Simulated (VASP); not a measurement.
# BaFeO3 (P4/mmm) in VASP: single point with PBEsol

Aim: the single point of BaFeO3 with PBEsol.

Everything below comes from runs of VASP 6.6.1. Logs are shortened: lines on timing, memory, paths and dates and some standing lists are left out, and cuts for length are marked.

### 1 The cell of the first run

Symmetry: P4/mmm, No. 123, tetragonal system. Conventional cell: a = 3.885 Å, b = 3.885 Å, c = 3.916 Å, α = 90.00°, β = 90.00°, γ = 90.00°. Ba (site symmetry 4/mmm) has 12 O at 2.75 to 2.76 Å and 8 Fe at 3.37 Å within 3.6 Å. Within 2.6 Å of Fe (site symmetry 4/mmm) lie 6 O at 1.94 to 1.96 Å. Within 2.6 Å of O (site symmetry mmm) lie 2 Fe at 1.94 Å. Within 2.6 Å of O (site symmetry 4/mmm) lie 2 Fe at 1.96 Å.

### 2 Single point, PBEsol, collinear spin, antiferromagnetic start

INCAR

```
  ALGO = Normal
  EDIFF = 1E-7
  ENCUT = 520
  GGA = PS
  ISIF = 2
  ISMEAR = 0
  ISPIN = 2
  LASPH = T
  LCHARG = F
  LMAXMIX = 4
  LORBIT = 11
  LREAL = F
  LWAVE = F
  MAGMOM = 0 0 3.18 -3.18 0 0.13 0 0 -0.13 0
  NBANDS = 51
  NELM = 150
  PREC = Accurate
  SIGMA = 0.1
```

KPOINTS

```
k-points
0
Gamma
  4 4 6
```

POSCAR

```
BaFeO3
1.0
    0.0000000000      3.8854332082      3.8854332082
    0.0000000000     -3.8854332082      3.8854332082
    3.9157368386      0.0000000000      0.0000000000
Ba Fe O
2 2 6
Direct
    0.0000000000      0.0000000000      0.0000000000
    0.5000000000      0.5000000000      0.0000000000
    0.5000000000      0.0000000000      0.5000000000
    1.0000000000      0.5000000000      0.5000000000
    0.2500000000     -0.2500000000      0.5000000000
    0.5000000000      0.0000000000      0.0000000000
    0.2500000000      0.2500000000      0.5000000000
    0.7500000000      0.2500000000      0.5000000000
    1.0000000000      0.5000000000      0.0000000000
    0.7500000000      0.7500000000      0.5000000000
```

Potentials or basis: VASP PAW PBE potentials, release 64 (Ba_sv, Fe, O).

Started as:

```bash
> cat potpaw_PBE.64/Ba_sv/POTCAR potpaw_PBE.64/Fe/POTCAR potpaw_PBE.64/O/POTCAR > POTCAR
> mpirun -np 1 vasp_std > vasp.out
```

OUTCAR:

```text
EDIFF = 1E-7
   ENCUT = 520
   GGA = PS
   ISIF = 2
   ISMEAR = 0
   ISPIN = 2
   LASPH = T
   LORBIT = 11
   LREAL = F
   NELM = 150
   PREC = Accurate

 ion  position               nearest neighbor table
   1  0.000  0.000  0.000-   6 2.75   9 2.75   9 2.75   6 2.75   5 2.76  10 2.76   5 2.76   7 2.76
                             8 2.76  10 2.76   7 2.76   8 2.76   3 3.37   4 3.37   4 3.37   3 3.37
   2  0.500  0.500  0.000-   6 2.75   9 2.75   6 2.75   9 2.75   5 2.76  10 2.76   5 2.76   7 2.76
                             8 2.76  10 2.76   7 2.76   8 2.76   3 3.37   4 3.37   3 3.37   3 3.37
   3  0.500  0.000  0.500-   5 1.94   7 1.94   8 1.94  10 1.94   6 1.96   6 1.96   1 3.37   1 3.37
                             2 3.37   2 3.37   2 3.37   2 3.37   1 3.37   1 3.37
   4  0.000  0.500  0.500-   5 1.94   7 1.94   8 1.94  10 1.94   9 1.96   9 1.96   1 3.37   1 3.37
                             2 3.37   2 3.37   1 3.37   1 3.37   2 3.37   2 3.37
   5  0.250  0.750  0.500-   3 1.94   4 1.94   1 2.76   2 2.76   1 2.76   2 2.76
   6  0.500  0.000  0.000-   3 1.96   3 1.96   1 2.75   2 2.75   2 2.75   1 2.75
   7  0.250  0.250  0.500-   3 1.94   4 1.94   1 2.76   2 2.76   1 2.76   2 2.76
   8  0.750  0.250  0.500-   3 1.94   4 1.94   1 2.76   2 2.76   1 2.76   2 2.76
   9  0.000  0.500  0.000-   4 1.96   4 1.96   1 2.75   2 2.75   1 2.75   2 2.75
  10  0.750  0.750  0.500-   3 1.94   4 1.94   1 2.76   2 2.76   1 2.76   2 2.76
[... 7 lines left out ...]
 A1 = (   0.0000000000,   3.8854332082,   3.8854332082)
 A2 = (   0.0000000000,  -3.8854332082,   3.8854332082)
 A3 = (   3.9157368386,   0.0000000000,   0.0000000000)

Analysis of symmetry for initial positions (statically):
=====================================================================
 Subroutine PRICEL returns following result:

  LATTYP: Found a simple tetragonal cell.
 ALAT       =     3.8854332082
 C/A-ratio  =     1.0077992926
[... 12 lines left out ...]
 Subroutine GETGRP returns: Found 16 space group operations
 (whereof 16 operations were pure point group operations)
 out of a pool of 16 trial point group operations.

The static configuration has the point symmetry D_4h.

Analysis of symmetry for dynamics (positions and initial velocities):
=====================================================================
 Subroutine PRICEL returns following result:

  LATTYP: Found a simple tetragonal cell.
 ALAT       =     3.8854332082
 C/A-ratio  =     1.0077992926
[... 12 lines left out ...]
 Subroutine GETGRP returns: Found 16 space group operations
 (whereof 16 operations were pure point group operations)
 out of a pool of 16 trial point group operations.

The dynamic configuration has the point symmetry D_4h.

Analysis of structural, dynamic, and magnetic symmetry:
=====================================================================
 Subroutine PRICEL returns following result:

  LATTYP: Found a simple tetragonal cell.
 ALAT       =     3.8854332082
 C/A-ratio  =     1.0077992926
[... 12 lines left out ...]
 Subroutine GETGRP returns: Found 16 space group operations
 (whereof 16 operations were pure point group operations)
 out of a pool of 16 trial point group operations.

The overall configuration has the point symmetry D_4h.

 Subroutine INISYM returns: Found 16 space group operations
 (whereof 16 operations are pure point group operations),
 and found     2 'primitive' translations

----------------------------------------------------------------------------------------

                                     Primitive cell

  volume of cell :      59.1143

  direct lattice vectors                    reciprocal lattice vectors
     0.000000000  3.885433208  0.000000000     0.000000000  0.257371558  0.000000000
     0.000000000  0.000000000  3.885433208     0.000000000  0.000000000  0.257371558
     3.915736839  0.000000000  0.000000000     0.255379777  0.000000000  0.000000000

  length of vectors
     3.885433208  3.885433208  3.915736839     0.257371558  0.257371558  0.255379777

  position of ions in fractional coordinates (direct lattice)
     0.000000000  0.000000000  0.000000000
     0.500000000  0.500000000  0.500000000
     0.500000000  0.000000000  0.500000000
     0.500000000  0.500000000  0.000000000
     0.000000000  0.500000000  0.500000000

  ion indices of the primitive-cell ions
   primitive index   ion index
                 1           1
                 2           3
                 3           5
                 4           6
                 5           7

----------------------------------------------------------------------------------------

 KPOINTS: k-points

Automatic generation of k-mesh.
 Grid dimensions read from file:
 generate k-points for:    4    4    6

 Generating k-lattice:

  Cartesian coordinates                     Fractional coordinates (reciprocal lattice)
     0.000000000  0.032171445  0.032171445     0.250000000  0.000000000  0.000000000
     0.000000000 -0.032171445  0.032171445     0.000000000  0.250000000  0.000000000
     0.042563296  0.000000000  0.000000000     0.000000000  0.000000000  0.166666667

  Length of vectors
     0.045497294  0.045497294  0.042563296

  Shift w.r.t. Gamma in fractional coordinates (k-lattice)
     0.000000000  0.000000000  0.000000000

 Subroutine IBZKPT returns following result:
 ===========================================

 Found     24 irreducible k-points:

 Following reciprocal coordinates:
            Coordinates               Weight
  0.000000  0.000000  0.000000      1.000000
  0.250000  0.000000  0.000000      4.000000
  0.500000  0.000000  0.000000      2.000000
  0.250000  0.250000  0.000000      4.000000
  0.500000  0.250000  0.000000      4.000000
  0.500000  0.500000  0.000000      1.000000
[... 16 lines left out ...]
  0.500000  0.250000  0.500000      4.000000
  0.500000  0.500000  0.500000      1.000000
   k-points           NKPTS =     24   k-points in BZ     NKDIM =     24   number of bands    NBANDS=     51
   number of dos      NEDOS =    301   number of ions     NIONS =     10
   total plane-waves  NPLWV =  52920
   dimension x,y,z NGX =    42 NGY =   42 NGZ =   30
   dimension x,y,z NGXF=    84 NGYF=   84 NGZF=   60
   ions per type =               2   2   6
   NGX,Y,Z   is equivalent  to a cutoff of  12.71, 12.71, 12.74 a.u.
   NGXF,Y,Z  is equivalent  to a cutoff of  25.41, 25.41, 25.47 a.u.
 SYSTEM =  unknown system
   PREC   = accura    normal or accurate (medium, high low for compatibility)
   ISTART =      0    job   : 0-new  1-cont  2-samecut
   ICHARG =      2    charge: 1-file 2-atom 10-const
   ISPIN  =      2    spin polarized calculation?
   LNONCOLLINEAR =      F non collinear calculations
   LSORBIT =      F    spin-orbit coupling
   LASPH  =      T    aspherical Exc in radial PAW
   ENCUT  =  520.0 eV  38.22 Ry    6.18 a.u.  10.22 10.22  7.28*2*pi/ulx,y,z
   NELM   =    150;   NELMIN=  2; NELMDL= -5     # of ELM steps
   EDIFF  = 0.1E-06   stopping-criterion for ELM
   LREAL  =      F    real-space projection
   EDIFFG = 0.1E-05   stopping-criterion for IOM
   NSW    =      0    number of steps for IOM
   IBRION =     -1    ionic relax: 0-MD 1-quasi-New 2-CG
   NFREE  =      0    steps in history (QN), initial steepest desc. (CG)
   ISIF   =      2    stress and relaxation
   ISYM   =      2    0-nonsym 1-usesym 2-fastsym
   POTIM  = 0.5000    time-step for ionic-motion
   TEBEG  =    0.0;   TEEND  =   0.0 temperature during run
   PSTRESS=    0.0 pullay stress
   NELECT =      72.0000    total number of electrons
   NUPDOWN=      -1.0000    fix difference up-down
   EMIN   =  10.00;   EMAX   =-10.00  energy-range for DOS
   EFERMI =   0.00;   METHOD = LEGACY
   ISMEAR =     0;   SIGMA  =   0.10  broadening in eV -4-tet -1-fermi 0-gaus
   EFERMI_NEDOS =   21; number of points for ismear=-14 and -15
   IALGO  =     38    algorithm
   IMIX   =      4    mixing-type and parameters
     AMIX     =   0.40;   BMIX     =  1.00
     AMIX_MAG =   1.60;   BMIX_MAG =  1.00
  volume/ion in A,a.u.               =      11.82        79.78
  Fermi-wavevector in a.u.,A,eV,Ry     =   1.387644  2.622268 26.198795  1.925557
  Thomas-Fermi vector in A             =   2.511846
   LORBIT       =     11    0 simple, 1 ext, 2 COOP (PROOUT), +10 PAW based schemes
   GGA     = PS    functional components
   LHFCALC =     F    Hartree Fock is set to
   AEXX    =    0.0000 exact exchange contribution
   IVDW    =     0    specifies the selected vdW correction
   LEPSILON=     F    determine dielectric tensor
   LRPA    =     F    only Hartree local field effects (RPA)
 spin polarized calculation
 Gauss-broadening in eV      SIGMA  =   0.10
  energy-cutoff  :      520.00
  volume of cell :      118.23
 maximum number of plane-waves:      3224
 NGX is ok and might be reduce to    42
   NGX = 21   NGY = 21   NGZ = 15

 number of electron      72.0000001 magnetization       0.0000000

 number of electron      72.0000001 magnetization      -0.0000000

 Free energy of the ion-electron system (eV)
  ---------------------------------------------------
  ext. energy  EPLUGINS =         0.00000000
  ---------------------------------------------------
  free energy    TOTEN  =       -72.64379781 eV

  energy without entropy =      -72.62038903  energy(sigma->0) =      -72.63209342

 E-fermi :   3.6417     XC(G=0): -11.8381

 val. band max:        3.5620598022   @ k =   0.2500   0.2500   0.0000
 cond. band min:       3.6467909259   @ k =   0.5000   0.2500   0.0000
 fundamental gap:      0.0847311237
 Fermi energy:         3.6417166107

 spin component 1

 k-point     1 :       0.0000    0.0000    0.0000
  band No.  band energies     occupation
      1     -21.5127      1.00000
      2     -21.1878      1.00000
      3     -14.4294      1.00000
      4     -13.8267      1.00000
      5     -13.7780      1.00000
      6     -13.7780      1.00000
[... 1213 lines left out ...]
     47      13.3926      0.00000
     48      13.4302      0.00000
 Fermi energy:         3.6417166107

 spin component 2

 k-point     1 :       0.0000    0.0000    0.0000
  band No.  band energies     occupation
      1     -21.5127      1.00000
      2     -21.1878      1.00000
      3     -14.4294      1.00000
      4     -13.8267      1.00000
      5     -13.7780      1.00000
      6     -13.7780      1.00000
[... 1213 lines left out ...]
     47      13.3926      0.00000
     48      13.4302      0.00000
 [bands above 48 left out]

------------------------ aborting loop because EDIFF is reached ----------------------------------------

  FORCE on cell =-STRESS in cart. coord.  units (eV):
  Direction    XX          YY          ZZ          XY          YZ          ZX
  --------------------------------------------------------------------------------------
  -------------------------------------------------------------------------------------
  Total        1.7789792      1.9896814      1.9896814     -0.0000000      0.0000000      0.0000000
  in kB       24.1078821     26.9632189     26.9632189     -0.0000000      0.0000000      0.0000000
  external PRESSURE =      26.0114399 kB  Pullay stress =       0.0000000 kB

 VOLUME and BASIS-vectors are now :
 -----------------------------------------------------------------------------
  energy-cutoff  :      520.00
  volume of cell :      118.23
      direct lattice vectors                 reciprocal lattice vectors
     0.000000000  3.885433208  3.885433208     0.000000000  0.128685779  0.128685779
     0.000000000 -3.885433208  3.885433208     0.000000000 -0.128685779  0.128685779
     3.915736839  0.000000000  0.000000000     0.255379777  0.000000000  0.000000000

 POSITION                                       TOTAL-FORCE (eV/Angst)
 -----------------------------------------------------------------------------------
      0.00000      0.00000      0.00000        -0.000000      0.000000     -0.000000
      0.00000      0.00000      3.88543        -0.000000      0.000000     -0.000000
      1.95787      1.94272      1.94272        -0.000000     -0.000000      0.000000
      1.95787     -1.94272      1.94272         0.000000     -0.000000      0.000000
      1.95787     -1.94272      3.88543         0.000000     -0.000000      0.000000
      0.00000      1.94272      1.94272        -0.000000      0.000000     -0.000000
      1.95787      0.00000      1.94272        -0.000000      0.000000     -0.000000
      1.95787      1.94272      3.88543        -0.000000      0.000000     -0.000000
      0.00000     -1.94272      1.94272         0.000000      0.000000     -0.000000
      1.95787      0.00000      5.82815        -0.000000     -0.000000      0.000000
 -----------------------------------------------------------------------------------
    total drift:                               -0.000000     -0.000000      0.000000

  FREE ENERGIE OF THE ION-ELECTRON SYSTEM (eV)
  ---------------------------------------------------
  free  energy   TOTEN  =       -72.6437978109 eV

  energy  without entropy=      -72.6203890274  energy(sigma->0) =      -72.63209342

 total charge

# of ion       s       p       d       tot
------------------------------------------
    1        2.008   5.639   0.382   8.028
    2        2.008   5.639   0.382   8.028
    3        0.410   0.644   6.000   7.054
    4        0.410   0.644   6.000   7.054
    5        1.567   3.395   0.000   4.962
    6        1.566   3.397   0.000   4.963
    7        1.567   3.395   0.000   4.962
    8        1.567   3.395   0.000   4.962
    9        1.566   3.397   0.000   4.963
   10        1.567   3.395   0.000   4.962
--------------------------------------------------
tot         14.235  32.940  12.763  59.938

 magnetization (x)

# of ion       s       p       d       tot
------------------------------------------
    1        0.000   0.000   0.000   0.000
    2        0.000   0.000   0.000   0.000
    3        0.007   0.018   2.848   2.874
    4       -0.007  -0.018  -2.848  -2.874
    5        0.000   0.000   0.000   0.000
    6        0.012   0.146   0.000   0.157
    7        0.000   0.000   0.000   0.000
    8        0.000   0.000   0.000   0.000
    9       -0.012  -0.146   0.000  -0.157
   10        0.000   0.000   0.000   0.000
--------------------------------------------------
tot          0.000   0.000   0.000   0.000
```

Wall time 5.2 min (1 thread of AMD EPYC 9R45 (Zen 5), shared host); peak memory 0.36 GiB.

Results:

- Free energy: -72.6438 eV
- Pressure: 2.6 GPa
- Band gap on the k mesh: zero (filled and empty bands overlap)
- Net moment: 0.00 μB per cell
- Site moments: Ba +0.00; Fe +2.87, -2.87; O +0.00, +0.16, -0.16 (each value once) μB
- Valence electrons inside the program's atomic spheres: Ba 8.03; Fe 7.05; O 4.96

Stress tensor (GPa, compression positive):
```
2.41 0.00 0.00
0.00 2.70 0.00
0.00 0.00 2.70
```

Levels at points of the mesh, in eV from the Fermi level:
Spin up:
```
           k point  band 32  band 33  band 34  band 35  band 36  band 37  band 38  band 39  band 40  band 41
(0.00, 0.00, 0.00)    -1.40    -1.03    -0.82    -0.80    -0.77    -0.77     0.32     0.32     0.45     0.78
(0.50, 0.00, 0.00)    -1.53    -1.31    -1.27    -1.24    -1.05     0.28     0.34     0.49     0.86     0.88
(0.50, 0.50, 0.00)    -1.69    -1.65    -1.65    -1.65    -0.76    -0.73     0.46     0.46     0.96     1.34
(0.00, 0.00, 0.50)    -0.80    -0.80    -0.70    -0.64    -0.64     0.82     0.91     1.20     1.20     3.47
(0.50, 0.00, 0.50)    -1.32    -1.21    -1.16    -0.84     0.71     0.73     0.96     1.06     1.61     2.29
(0.50, 0.50, 0.50)    -1.47    -1.27    -0.78    -0.78    -0.59     0.27     0.87     0.92     0.92     3.03
```
Spin down:
```tsv
k point	band 34	band 35	band 36	band 37	band 38	band 39
(0.00, 0.00, 0.00)	-0.82	-0.80	-0.77	-0.77	0.32	0.32
(0.50, 0.00, 0.00)	-1.27	-1.24	-1.05	0.28	0.34	0.49
(0.50, 0.50, 0.00)	-1.65	-1.65	-0.76	-0.73	0.46	0.46
(0.00, 0.00, 0.50)	-0.70	-0.64	-0.64	0.82	0.91	1.20
(0.50, 0.00, 0.50)	-1.16	-0.84	0.71	0.73	0.96	1.06
(0.50, 0.50, 0.50)	-0.78	-0.78	-0.59	0.27	0.87	0.92
```

Caveat: the PAW data sets were made with another functional, which shifts forces and pressure a little; spin-orbit coupling is left out, which moves the levels of the heavy elements; semilocal functionals often make such compounds metallic where correlation or magnetic order opens a gap, which also shifts bond lengths. With open d or f shells a metallic result of PBEsol can be an artefact of self-interaction; +U or a hybrid may open a gap.

The gap in the log of VASP goes by the Fermi energy; the results here count the filled bands.